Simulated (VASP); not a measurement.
# Ba3Hg (Pm-3m) in VASP: single point with PBEsol

Aim: the single point of Ba3Hg with PBEsol.

Everything below comes from runs of VASP 6.6.1. Logs are shortened: lines on timing, memory, paths and dates and some standing lists are left out, and cuts for length are marked.

## 1. The cell of the first run

It takes space group Pm-3m (No. 221, cubic). Conventional cell: a = 5.713 Å, b = 5.713 Å, c = 5.713 Å, α = 90.00°, β = 90.00°, γ = 90.00°. Ba (site symmetry 4/mmm) has 8 Ba at 4.04 Å and 4 Hg at 4.04 Å within 5.3 Å. Hg (site symmetry m-3m) has 12 Ba at 4.04 Å within 5.3 Å.

## 2. Single point, PBEsol (Ca replaced by Ba, lengths x 1.106, strained)

The input, INCAR:

```
SYSTEM = Ba3Hg
PREC = Accurate
ENCUT = 520
EDIFF = 1E-6
ISMEAR = 0
SIGMA = 0.1
LREAL = .FALSE.
LASPH = .TRUE.
NELM = 100
ALGO = Normal
ISIF = 2
LWAVE = .FALSE.
LCHARG = .TRUE.
GGA = PS
LELF = .TRUE.
LVHAR = .TRUE.
NBANDS = 29
```

The input, KPOINTS:

```
Automatic mesh
0
G
  4 4 4
  0 0 0
```

The input, POSCAR:

```
Ba3Hg
1.0
    5.7132488896      0.0000000000      0.0000000000
    0.0000000000      5.7132488896      0.0000000000
    0.0000000000      0.0000000000      5.7132488896
Ba Hg
3 1
Direct
    0.5000000000      0.0000000000      0.0000000000
    0.0000000000      0.0000000000      0.5000000000
    0.0000000000      0.5000000000      0.0000000000
    0.5000000000      0.5000000000      0.5000000000
```

Potentials or basis: VASP PAW PBE potentials, release 64 (Ba_sv, Hg).

On the command line:

```console
> cat potpaw_PBE.64/Ba_sv/POTCAR potpaw_PBE.64/Hg/POTCAR > POTCAR
> mpirun -np 1 vasp_std > vasp.out
```

OUTCAR:

```text
SYSTEM = Ba3Hg
   PREC = Accurate
   ENCUT = 520
   EDIFF = 1E-6
   ISMEAR = 0
   LREAL = .FALSE.
   LASPH = .TRUE.
   NELM = 100
   ISIF = 2
   GGA = PS

 ion  position               nearest neighbor table
   1  0.500  0.000  0.000-   2 4.04   3 4.04   4 4.04   2 4.04   4 4.04   3 4.04   4 4.04   4 4.04
                             2 4.04   3 4.04   2 4.04   3 4.04
   2  0.000  0.000  0.500-   1 4.04   3 4.04   4 4.04   1 4.04   3 4.04   3 4.04   4 4.04   3 4.04
                             1 4.04   4 4.04   1 4.04   4 4.04
   3  0.000  0.500  0.000-   1 4.04   2 4.04   4 4.04   2 4.04   4 4.04   1 4.04   2 4.04   2 4.04
                             1 4.04   4 4.04   4 4.04   1 4.04
   4  0.500  0.500  0.500-   1 4.04   2 4.04   3 4.04   1 4.04   3 4.04   1 4.04   2 4.04   1 4.04
                             2 4.04   3 4.04   3 4.04   2 4.04

  LATTYP: Found a simple cubic cell.
 ALAT       =     5.7132488896

  Lattice vectors:

 A1 = (   5.7132488896,   0.0000000000,   0.0000000000)
 A2 = (   0.0000000000,   5.7132488896,   0.0000000000)
 A3 = (   0.0000000000,   0.0000000000,   5.7132488896)

Analysis of symmetry for initial positions (statically):
=====================================================================
 Subroutine PRICEL returns:
 Original cell was already a primitive cell.

 Routine SETGRP: Setting up the symmetry group for a
 simple cubic supercell.

 Subroutine GETGRP returns: Found 48 space group operations
 (whereof 48 operations were pure point group operations)
 out of a pool of 48 trial point group operations.

The static configuration has the point symmetry O_h .

Analysis of symmetry for dynamics (positions and initial velocities):
=====================================================================
 Subroutine PRICEL returns:
 Original cell was already a primitive cell.

 Routine SETGRP: Setting up the symmetry group for a
 simple cubic supercell.

 Subroutine GETGRP returns: Found 48 space group operations
 (whereof 48 operations were pure point group operations)
 out of a pool of 48 trial point group operations.

The dynamic configuration has the point symmetry O_h .

 Subroutine INISYM returns: Found 48 space group operations
 (whereof 48 operations are pure point group operations),
 and found     1 'primitive' translations

----------------------------------------------------------------------------------------

                                     Primitive cell

  volume of cell :     186.4874

  direct lattice vectors                    reciprocal lattice vectors
[... 78 lines left out ...]
   EDIFFG = 0.1E-04   stopping-criterion for IOM
   NSW    =      0    number of steps for IOM
   IBRION =     -1    ionic relax: 0-MD 1-quasi-New 2-CG
   NFREE  =      0    steps in history (QN), initial steepest desc. (CG)
   ISIF   =      2    stress and relaxation
   ISYM   =      2    0-nonsym 1-usesym 2-fastsym
   POTIM  = 0.5000    time-step for ionic-motion
   TEBEG  =    0.0;   TEEND  =   0.0 temperature during run
   PSTRESS=    0.0 pullay stress
   NELECT =      42.0000    total number of electrons
   NUPDOWN=      -1.0000    fix difference up-down
   EMIN   =  10.00;   EMAX   =-10.00  energy-range for DOS
   EFERMI =   0.00;   METHOD = LEGACY
   ISMEAR =     0;   SIGMA  =   0.10  broadening in eV -4-tet -1-fermi 0-gaus
   EFERMI_NEDOS =   21; number of points for ismear=-14 and -15
   IALGO  =     38    algorithm
   IMIX   =      4    mixing-type and parameters
     AMIX     =   0.40;   BMIX     =  1.00
     AMIX_MAG =   1.60;   BMIX_MAG =  1.00
  volume/ion in A,a.u.               =      46.62       314.62
  Fermi-wavevector in a.u.,A,eV,Ry     =   0.996035  1.882234 13.498157  0.992087
  Thomas-Fermi vector in A             =   2.128096
   LORBIT       =      0    0 simple, 1 ext, 2 COOP (PROOUT), +10 PAW based schemes
   GGA     = PS    functional components
   LHFCALC =     F    Hartree Fock is set to
   AEXX    =    0.0000 exact exchange contribution
   IVDW    =     0    specifies the selected vdW correction
   LEPSILON=     F    determine dielectric tensor
   LRPA    =     F    only Hartree local field effects (RPA)
 non-spin polarized calculation
 Gauss-broadening in eV      SIGMA  =   0.10
  energy-cutoff  :      520.00
  volume of cell :      186.49
 maximum number of plane-waves:      5056
   NGX = 21   NGY = 21   NGZ = 21

 number of electron      41.9999999 magnetization

 Free energy of the ion-electron system (eV)
  ---------------------------------------------------
  ext. energy  EPLUGINS =         0.00000000
  ---------------------------------------------------
  free energy    TOTEN  =        -7.43831415 eV

  energy without entropy =       -7.40233965  energy(sigma->0) =       -7.42032690

 E-fermi :   2.0984     XC(G=0):  -8.3977

 val. band max:        2.0776657331   @ k =   0.5000   0.2500   0.0000
 cond. band min:       2.1093295376   @ k =   0.2500   0.2500   0.0000
 fundamental gap:      0.0316638045
 Fermi energy:         2.0983980749

 k-point     1 :       0.0000    0.0000    0.0000
  band No.  band energies     occupation
      1     -26.6851      2.00000
      2     -26.5460      2.00000
      3     -26.5460      2.00000
      4     -12.2026      2.00000
      5     -12.2026      2.00000
      6     -12.2026      2.00000
[... 309 lines left out ...]
     28       4.1880      0.00000
     29       4.9897      0.00000

------------------------ aborting loop because EDIFF is reached ----------------------------------------

  FORCE on cell =-STRESS in cart. coord.  units (eV):
  Direction    XX          YY          ZZ          XY          YZ          ZX
  --------------------------------------------------------------------------------------
  -------------------------------------------------------------------------------------
  Total       -1.3147257     -1.3147257     -1.3147257      0.0000000      0.0000000      0.0000000
  in kB      -11.2952617    -11.2952617    -11.2952617      0.0000000      0.0000000      0.0000000
  external PRESSURE =     -11.2952617 kB  Pullay stress =       0.0000000 kB

 VOLUME and BASIS-vectors are now :
 -----------------------------------------------------------------------------
  energy-cutoff  :      520.00
  volume of cell :      186.49
      direct lattice vectors                 reciprocal lattice vectors
     5.713248890  0.000000000  0.000000000     0.175031759  0.000000000  0.000000000
     0.000000000  5.713248890  0.000000000     0.000000000  0.175031759  0.000000000
     0.000000000  0.000000000  5.713248890     0.000000000  0.000000000  0.175031759

 POSITION                                       TOTAL-FORCE (eV/Angst)
 -----------------------------------------------------------------------------------
      2.85662      0.00000      0.00000         0.000000      0.000000      0.000000
      0.00000      0.00000      2.85662         0.000000      0.000000      0.000000
      0.00000      2.85662      0.00000         0.000000      0.000000      0.000000
      2.85662      2.85662      2.85662         0.000000      0.000000      0.000000
 -----------------------------------------------------------------------------------
    total drift:                                0.000000      0.000000     -0.000000

  FREE ENERGIE OF THE ION-ELECTRON SYSTEM (eV)
  ---------------------------------------------------
  free  energy   TOTEN  =        -7.4383141458 eV

  energy  without entropy=       -7.4023396541  energy(sigma->0) =       -7.42032690
```

stdout:

```text
POSCAR found type information on POSCAR BaHg
 POSCAR found :  2 types and       4 ions
 scaLAPACK will be used
 -----------------------------------------------------------------------------
|                                                                             |
|                                                                             |
|     You enforced a specific xc type in the INCAR file but a different       |
|     I HOPE YOU KNOW WHAT YOU ARE DOING!                                     |
|                                                                             |
 -----------------------------------------------------------------------------

 LDA part: xc-table for (Slater+PW92), standard interpolation
 POSCAR, INCAR and KPOINTS ok, starting setup
 FFT: planning ... GRIDC
 FFT: planning ... GRID_SOFT
 FFT: planning ... GRID
 WAVECAR not read
 entering main loop
```

Run time: 38 s. Hardware: 1 thread of Intel Xeon Platinum 8488C (Sapphire Rapids), shared host; peak memory 0.27 GiB.

What came out:

```yaml
Free_energy: -7.4383 eV
Pressure: -1.1 GPa
Band_gap_on_the_k_mesh: zero (bands 21 and 22 overlap by 0.29 eV)
```

Caveat: the cell differs from its parent crystal (Ca replaced by Ba, lengths x 1.106, strained); the PAW data sets were made with another functional, which shifts forces and pressure a little; spin-orbit coupling is left out, which moves the levels of the heavy elements.
